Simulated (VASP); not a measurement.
# YGa15N16 (a cell with a defect) in VASP: single point with PBE

Aim: the single point of YGa15N16 (a cell with a defect) with PBE.

Program: VASP 6.6.1. These are calculated values, not measurements. Logs are shortened: lines on timing, memory, paths and dates and some standing lists are left out, and cuts for length are marked.

## (1) The cell of the first run

The cell holds a defect, 32 atoms: a = 7.878 Å, b = 7.878 Å, c = 7.878 Å, α = 109.47°, β = 109.47°, γ = 109.47°.

## (2) Single point, PBE

Input file INCAR:

```
SYSTEM = YGa15N16
PREC = Accurate
ENCUT = 520
EDIFF = 1E-6
ISMEAR = 0
SIGMA = 0.01
LREAL = Auto
LASPH = .True.
NELM = 60
ALGO = Normal
ISIF = 2
LWAVE = .False.
LCHARG = .False.
GGA = PE
NBANDS = 165
```

Input file KPOINTS:

```
Automatic mesh
0
Gamma
  3 3 3
  0 0 0
```

Input file POSCAR:

```
YGa15N16
1.0
    4.5484769843      4.5484769843     -4.5484769843
   -4.5484769843     -4.5484769843     -4.5484769843
   -4.5484769843      4.5484769843      4.5484769843
Y Ga N
1 15 16
Direct
    0.2500000000      0.0000000000      0.7500000000
    0.5053207432      0.7479899969      0.7500000000
    0.7500000000      0.5000000000      0.7500000000
    0.7500000000      0.0000000000      0.2500000000
   -0.0020100031      1.0000000000      0.0053207432
    0.2500000000      0.7479899969      0.0053207432
    0.5020100031      0.5073307462      0.0020100031
    0.7573307462      0.2520100031      0.0020100031
   -0.0020100031      0.2553207432      0.7500000000
    0.5053207432      0.0000000000      0.4979899969
    0.7426692538      0.7446792568      0.4946792568
   -0.0053207432      0.7446792568      0.2426692538
    0.2500000000      0.5000000000      0.2500000000
    0.5020100031      0.2520100031      0.2573307462
   -0.0053207432      0.4926692538      0.4946792568
    0.2500000000      0.2553207432      0.4979899969
    0.2500000000      0.0000000000      0.0268530620
    0.5012582769      0.7547014046      0.0012582769
    0.7465568722      0.4965568722     -0.0047014046
    0.7534431278      0.0000000000      0.4987417231
   -0.0012582769      0.0000000000      0.2534431278
    0.2500000000      0.7487417231      0.2534431278
    0.4952985954      0.4965568722      0.2465568722
    0.7465568722      0.2452985954      0.2465568722
    0.0047014046      0.2512582769      0.0012582769
    0.5268530620      0.0000000000      0.7500000000
    0.7534431278      0.7487417231      0.7500000000
   -0.0268530620      0.7231469380      0.4731469380
    0.2500000000      0.5034431278      0.4987417231
    0.5012582769      0.2512582769      0.5047014046
   -0.0012582769      0.5034431278      0.7500000000
    0.2500000000      0.2768530620      0.7500000000
```

Potentials or basis: VASP PAW PBE potentials, release 64 (Y_sv, Ga_d, N).

Command:

```console
$ cat potpaw_PBE.64/Y_sv/POTCAR potpaw_PBE.64/Ga_d/POTCAR potpaw_PBE.64/N/POTCAR > POTCAR
$ mpirun -np 1 vasp_std > vasp.out
```

OUTCAR:

```text
SYSTEM = YGa15N16
   PREC = Accurate
   ENCUT = 520
   EDIFF = 1E-6
   ISMEAR = 0
   LREAL = Auto
   LASPH = .True.
   NELM = 60
   ISIF = 2
   GGA = PE

 ion  position               nearest neighbor table
   1  0.250  0.000  0.750-  17 2.18  26 2.18  28 2.18  32 2.18   7 3.26  14 3.26   8 3.26  12 3.26
                            15 3.26  11 3.26   9 3.26   2 3.26  16 3.26   6 3.26   5 3.26  10 3.26
   2  0.505  0.748  0.750-  26 1.94  27 1.95  29 1.97  18 1.97   1 3.26
   3  0.750  0.500  0.750-  27 1.95  31 1.95  30 1.95  19 1.95
   4  0.750  0.000  0.250-  20 1.95  21 1.95  18 1.95  24 1.95
   5  0.998  0.000  0.005-  17 1.94  21 1.95  27 1.97  25 1.97   1 3.26
   6  0.250  0.748  0.005-  17 1.94  22 1.95  31 1.97  18 1.97   1 3.26
   7  0.502  0.507  0.002-  32 1.94  18 1.95  23 1.97  19 1.97   1 3.26
   8  0.757  0.252  0.002-  26 1.94  25 1.95  19 1.97  24 1.97   1 3.26
   9  0.998  0.255  0.750-  32 1.94  31 1.95  20 1.97  25 1.97   1 3.26
  10  0.505  0.000  0.498-  26 1.94  20 1.95  22 1.97  30 1.97   1 3.26
  11  0.743  0.745  0.495-  28 1.94  23 1.95  27 1.97  20 1.97   1 3.26
  12  0.995  0.745  0.243-  28 1.94  19 1.95  22 1.97  21 1.97   1 3.26
  13  0.250  0.500  0.250-  22 1.95  29 1.95  25 1.95  23 1.95
  14  0.502  0.252  0.257-  17 1.94  30 1.95  24 1.97  23 1.97   1 3.26
  15  0.995  0.493  0.495-  28 1.94  24 1.95  29 1.97  31 1.97   1 3.26
  16  0.250  0.255  0.498-  32 1.94  29 1.95  21 1.97  30 1.97   1 3.26
  17  0.250  0.000  0.027-  14 1.94   6 1.94   5 1.94   1 2.18
  18  0.501  0.755  0.001-   4 1.95   7 1.95   6 1.97   2 1.97
  19  0.747  0.497  0.995-   3 1.95  12 1.95   8 1.97   7 1.97
  20  0.753  0.000  0.499-   4 1.95  10 1.95   9 1.97  11 1.97
  21  0.999  0.000  0.253-   4 1.95   5 1.95  16 1.97  12 1.97
  22  0.250  0.749  0.253-  13 1.95   6 1.95  10 1.97  12 1.97
[... 8 lines left out ...]
  31  0.999  0.503  0.750-   3 1.95   9 1.95   6 1.97  15 1.97
  32  0.250  0.277  0.750-   7 1.94   9 1.94  16 1.94   1 2.18

  LATTYP: Found a body centered cubic cell.
 ALAT       =     9.0969539686

  Lattice vectors:

 A1 = (   4.5484769843,   4.5484769843,  -4.5484769843)
 A2 = (  -4.5484769843,  -4.5484769843,  -4.5484769843)
 A3 = (  -4.5484769843,   4.5484769843,   4.5484769843)

Analysis of symmetry for initial positions (statically):
=====================================================================
 Subroutine PRICEL returns:
 Original cell was already a primitive cell.

 Routine SETGRP: Setting up the symmetry group for a
 body centered cubic supercell.

 Subroutine GETGRP returns: Found 24 space group operations
 (whereof  2 operations were pure point group operations)
 out of a pool of 48 trial point group operations.

The static configuration has the point symmetry C_1h.
 The point group associated with its full space group is T_d .

Analysis of symmetry for dynamics (positions and initial velocities):
=====================================================================
 Subroutine PRICEL returns:
 Original cell was already a primitive cell.

 Routine SETGRP: Setting up the symmetry group for a
 body centered cubic supercell.

 Subroutine GETGRP returns: Found 24 space group operations
 (whereof  2 operations were pure point group operations)
 out of a pool of 48 trial point group operations.

The dynamic configuration has the point symmetry C_1h.
 The point group associated with its full space group is T_d .

 Subroutine INISYM returns: Found 24 space group operations
 (whereof  2 operations are pure point group operations),
 and found     1 'primitive' translations

----------------------------------------------------------------------------------------

                                     Primitive cell

  volume of cell :     376.4073

  direct lattice vectors                    reciprocal lattice vectors
     4.548476984  4.548476984 -4.548476984     0.000000000  0.109926906 -0.109926906
    -4.548476984 -4.548476984 -4.548476984    -0.109926906  0.000000000 -0.109926906
    -4.548476984  4.548476984  4.548476984    -0.109926906  0.109926906  0.000000000

  length of vectors
     7.878193234  7.878193234  7.878193234     0.155460121  0.155460121  0.155460121

  position of ions in fractional coordinates (direct lattice)
     0.250000000  0.000000000  0.750000000
     0.505320743  0.747989997  0.750000000
     0.750000000  0.500000000  0.750000000
     0.750000000  0.000000000  0.250000000
     0.997989997  0.000000000  0.005320743
     0.250000000  0.747989997  0.005320743
[... 24 lines left out ...]
     0.998741723  0.503443128  0.750000000
     0.250000000  0.276853062  0.750000000

  ion indices of the primitive-cell ions
   primitive index   ion index
                 1           1
                 2           2
                 3           3
                 4           4
                 5           5
                 6           6
[... 24 lines left out ...]
                31          31
                32          32

----------------------------------------------------------------------------------------

 KPOINTS: Automatic mesh

Automatic generation of k-mesh.
 Grid dimensions read from file:
 generate k-points for:    3    3    3

 Generating k-lattice:

  Cartesian coordinates                     Fractional coordinates (reciprocal lattice)
     0.000000000  0.036642302 -0.036642302     0.333333333  0.000000000  0.000000000
    -0.036642302  0.000000000 -0.036642302     0.000000000  0.333333333  0.000000000
    -0.036642302  0.036642302  0.000000000     0.000000000  0.000000000  0.333333333

  Length of vectors
     0.051820040  0.051820040  0.051820040

  Shift w.r.t. Gamma in fractional coordinates (k-lattice)
     0.000000000  0.000000000  0.000000000

 Subroutine IBZKPT returns following result:
 ===========================================

 Found      4 irreducible k-points:

 Following reciprocal coordinates:
            Coordinates               Weight
  0.000000  0.000000  0.000000      1.000000
  0.333333  0.000000  0.000000     12.000000
  0.333333  0.333333  0.000000      8.000000
 -0.333333  0.333333  0.333333      6.000000
   k-points           NKPTS =      4   k-points in BZ     NKDIM =      4   number of bands    NBANDS=    165
   number of dos      NEDOS =    301   number of ions     NIONS =     32
   total plane-waves  NPLWV = 216000
   dimension x,y,z NGX =    60 NGY =   60 NGZ =   60
   dimension x,y,z NGXF=   120 NGYF=  120 NGZF=  120
   ions per type =               1  15  16
   NGX,Y,Z   is equivalent  to a cutoff of  12.66, 12.66, 12.66 a.u.
   NGXF,Y,Z  is equivalent  to a cutoff of  25.32, 25.32, 25.32 a.u.
 SYSTEM =  YGa15N16
   PREC   = accura    normal or accurate (medium, high low for compatibility)
   ISTART =      0    job   : 0-new  1-cont  2-samecut
   ICHARG =      2    charge: 1-file 2-atom 10-const
   ISPIN  =      1    spin polarized calculation?
   LNONCOLLINEAR =      F non collinear calculations
   LSORBIT =      F    spin-orbit coupling
   LASPH  =      T    aspherical Exc in radial PAW
   ENCUT  =  520.0 eV  38.22 Ry    6.18 a.u.  14.65 14.65 14.65*2*pi/ulx,y,z
   NELM   =     60;   NELMIN=  2; NELMDL= -5     # of ELM steps
   EDIFF  = 0.1E-05   stopping-criterion for ELM
   LREAL  =      T    real-space projection
   EDIFFG = 0.1E-04   stopping-criterion for IOM
   NSW    =      0    number of steps for IOM
   IBRION =     -1    ionic relax: 0-MD 1-quasi-New 2-CG
   NFREE  =      0    steps in history (QN), initial steepest desc. (CG)
   ISIF   =      2    stress and relaxation
   ISYM   =      2    0-nonsym 1-usesym 2-fastsym
   POTIM  = 0.5000    time-step for ionic-motion
   TEBEG  =    0.0;   TEEND  =   0.0 temperature during run
   PSTRESS=    0.0 pullay stress
   NELECT =     286.0000    total number of electrons
   NUPDOWN=      -1.0000    fix difference up-down
   EMIN   =  10.00;   EMAX   =-10.00  energy-range for DOS
   EFERMI =   0.00;   METHOD = LEGACY
   ISMEAR =     0;   SIGMA  =   0.01  broadening in eV -4-tet -1-fermi 0-gaus
   EFERMI_NEDOS =   21; number of points for ismear=-14 and -15
   IALGO  =     38    algorithm
   IMIX   =      4    mixing-type and parameters
     AMIX     =   0.40;   BMIX     =  1.00
     AMIX_MAG =   1.60;   BMIX_MAG =  1.00
  volume/ion in A,a.u.               =      11.76        79.38
  Fermi-wavevector in a.u.,A,eV,Ry     =   1.493863  2.822992 30.363134  2.231627
  Thomas-Fermi vector in A             =   2.606209
   LORBIT       =      0    0 simple, 1 ext, 2 COOP (PROOUT), +10 PAW based schemes
   GGA     = PE    functional components
   LHFCALC =     F    Hartree Fock is set to
   AEXX    =    0.0000 exact exchange contribution
   IVDW    =     0    specifies the selected vdW correction
   LEPSILON=     F    determine dielectric tensor
   LRPA    =     F    only Hartree local field effects (RPA)
 non-spin polarized calculation
 Gauss-broadening in eV      SIGMA  =   0.01
  energy-cutoff  :      520.00
  volume of cell :      376.41
 maximum number of plane-waves:     10158
 NGX is ok and might be reduce to    60
   NGX = 29   NGY = 29   NGZ = 29

 number of electron     286.0000077 magnetization

 Free energy of the ion-electron system (eV)
  ---------------------------------------------------
  ext. energy  EPLUGINS =         0.00000000
  ---------------------------------------------------
  free energy    TOTEN  =      -198.77692795 eV

  energy without entropy =     -198.77692795  energy(sigma->0) =     -198.77692795

 E-fermi :   5.0485     XC(G=0): -11.5552

 val. band max:        4.9405207325   @ k =   0.0000   0.0000   0.0000
 cond. band min:       6.7395828601   @ k =   0.0000   0.0000   0.0000
 fundamental gap:      1.7990621276
 Fermi energy:         5.0484512910

 k-point     1 :       0.0000    0.0000    0.0000
  band No.  band energies     occupation
      1     -34.9805      2.00000
      2     -15.4100      2.00000
      3     -15.4100      2.00000
      4     -15.4100      2.00000
      5     -10.6688      2.00000
      6      -9.8979      2.00000
[... 147 lines left out ...]
    154      11.2684      0.00000
    155      11.2688      0.00000

 k-point     2 :       0.3333    0.0000    0.0000
  band No.  band energies     occupation
      1     -34.9806      2.00000
      2     -15.4109      2.00000
      3     -15.4103      2.00000
      4     -15.4099      2.00000
      5     -10.4836      2.00000
      6     -10.1133      2.00000
[... 147 lines left out ...]
    154      10.4551      0.00000
    155      10.6853      0.00000

 k-point     3 :       0.3333    0.3333    0.0000
  band No.  band energies     occupation
      1     -34.9806      2.00000
      2     -15.4108      2.00000
      3     -15.4108      2.00000
      4     -15.4101      2.00000
      5     -10.2412      2.00000
      6     -10.2412      2.00000
[... 147 lines left out ...]
    154      10.2802      0.00000
    155      10.3739      0.00000

 k-point     4 :      -0.3333    0.3333    0.3333
  band No.  band energies     occupation
      1     -34.9806      2.00000
      2     -15.4107      2.00000
      3     -15.4107      2.00000
      4     -15.4107      2.00000
      5     -10.3271      2.00000
      6     -10.0773      2.00000
[... 147 lines left out ...]
    154      10.2562      0.00000
    155      10.3434      0.00000
 [bands above 155 left out]

------------------------ aborting loop because EDIFF is reached ----------------------------------------

  FORCE on cell =-STRESS in cart. coord.  units (eV):
  Direction    XX          YY          ZZ          XY          YZ          ZX
  --------------------------------------------------------------------------------------
  -------------------------------------------------------------------------------------
  Total       12.6659971     12.6659971     12.6659971      0.0000000      0.0000000     -0.0000000
  in kB       53.9128104     53.9128104     53.9128104      0.0000000      0.0000000     -0.0000000
  external PRESSURE =      53.9128104 kB  Pullay stress =       0.0000000 kB

 VOLUME and BASIS-vectors are now :
 -----------------------------------------------------------------------------
  energy-cutoff  :      520.00
  volume of cell :      376.41
      direct lattice vectors                 reciprocal lattice vectors
     4.548476984  4.548476984 -4.548476984     0.000000000  0.109926906 -0.109926906
    -4.548476984 -4.548476984 -4.548476984    -0.109926906  0.000000000 -0.109926906
    -4.548476984  4.548476984  4.548476984    -0.109926906  0.109926906  0.000000000

 POSITION                                       TOTAL-FORCE (eV/Angst)
 -----------------------------------------------------------------------------------
     -2.27424      4.54848      2.27424        -0.000000     -0.000000      0.000000
     -4.51513      2.30758     -2.28930        -0.006549     -0.006549     -0.013176
     -2.27424      4.54848     -2.27424        -0.000000     -0.000000      0.000000
      2.27424      4.54848     -2.27424        -0.000000     -0.000000      0.000000
      4.51513      4.56354     -4.51513         0.006549      0.013176     -0.006549
     -2.28930     -2.24089     -4.51513        -0.013176     -0.006549     -0.006549
[... 24 lines left out ...]
     -1.15850      5.66421     -3.42130        -0.001303     -0.001303      0.007693
     -3.53350      3.28922      1.01498         0.011619      0.011619      0.011619
 -----------------------------------------------------------------------------------
    total drift:                               -0.000012      0.000012     -0.000003

  FREE ENERGIE OF THE ION-ELECTRON SYSTEM (eV)
  ---------------------------------------------------
  free  energy   TOTEN  =      -198.7769279540 eV

  energy  without entropy=     -198.7769279540  energy(sigma->0) =     -198.77692795
```

It took 12 min on 1 thread of Intel Xeon Platinum 8259CL at 2.50GHz (Skylake/Cascade Lake), shared host; peak memory 0.6 GiB.

Results:

```yaml
Free_energy: -198.7769 eV
Pressure: 5.4 GPa
Largest_force: 0.020 eV/Å
Band_gap_on_the_k_mesh: 1.80 eV
```

Forces on the atoms (eV/Å):
```
Y    0.000  0.000  0.000
Ga  -0.007 -0.007 -0.013
Ga   0.000  0.000  0.000
Ga   0.000  0.000  0.000
Ga   0.007  0.013 -0.007
Ga  -0.013 -0.007 -0.007
Ga   0.007 -0.013  0.007
Ga   0.013 -0.007  0.007
Ga   0.007  0.007 -0.013
Ga  -0.007  0.013  0.007
Ga   0.013  0.007 -0.007
Ga  -0.007  0.007  0.013
Ga   0.000  0.000  0.000
Ga   0.007 -0.007  0.013
Ga  -0.007 -0.013 -0.007
Ga  -0.013  0.007  0.007
N    0.012 -0.012 -0.012
N   -0.001  0.008 -0.001
N    0.001 -0.001 -0.008
N    0.001 -0.008 -0.001
N   -0.001 -0.008  0.001
N    0.008  0.001  0.001
N   -0.008 -0.001  0.001
N    0.001  0.008  0.001
N   -0.008  0.001 -0.001
N   -0.012 -0.012  0.012
N    0.001  0.001  0.008
N   -0.012  0.012 -0.012
N    0.008 -0.001 -0.001
N   -0.001  0.001 -0.008
N   -0.001 -0.001  0.008
N    0.012  0.012  0.012
```

Levels at points of the mesh, in eV from the valence-band top:
```
           k point  band 140  band 141  band 142  band 143  band 144  band 145  band 146  band 147
(0.00, 0.00, 0.00)     -0.58      0.00      0.00      0.00      1.80      3.36      3.36      3.36
```
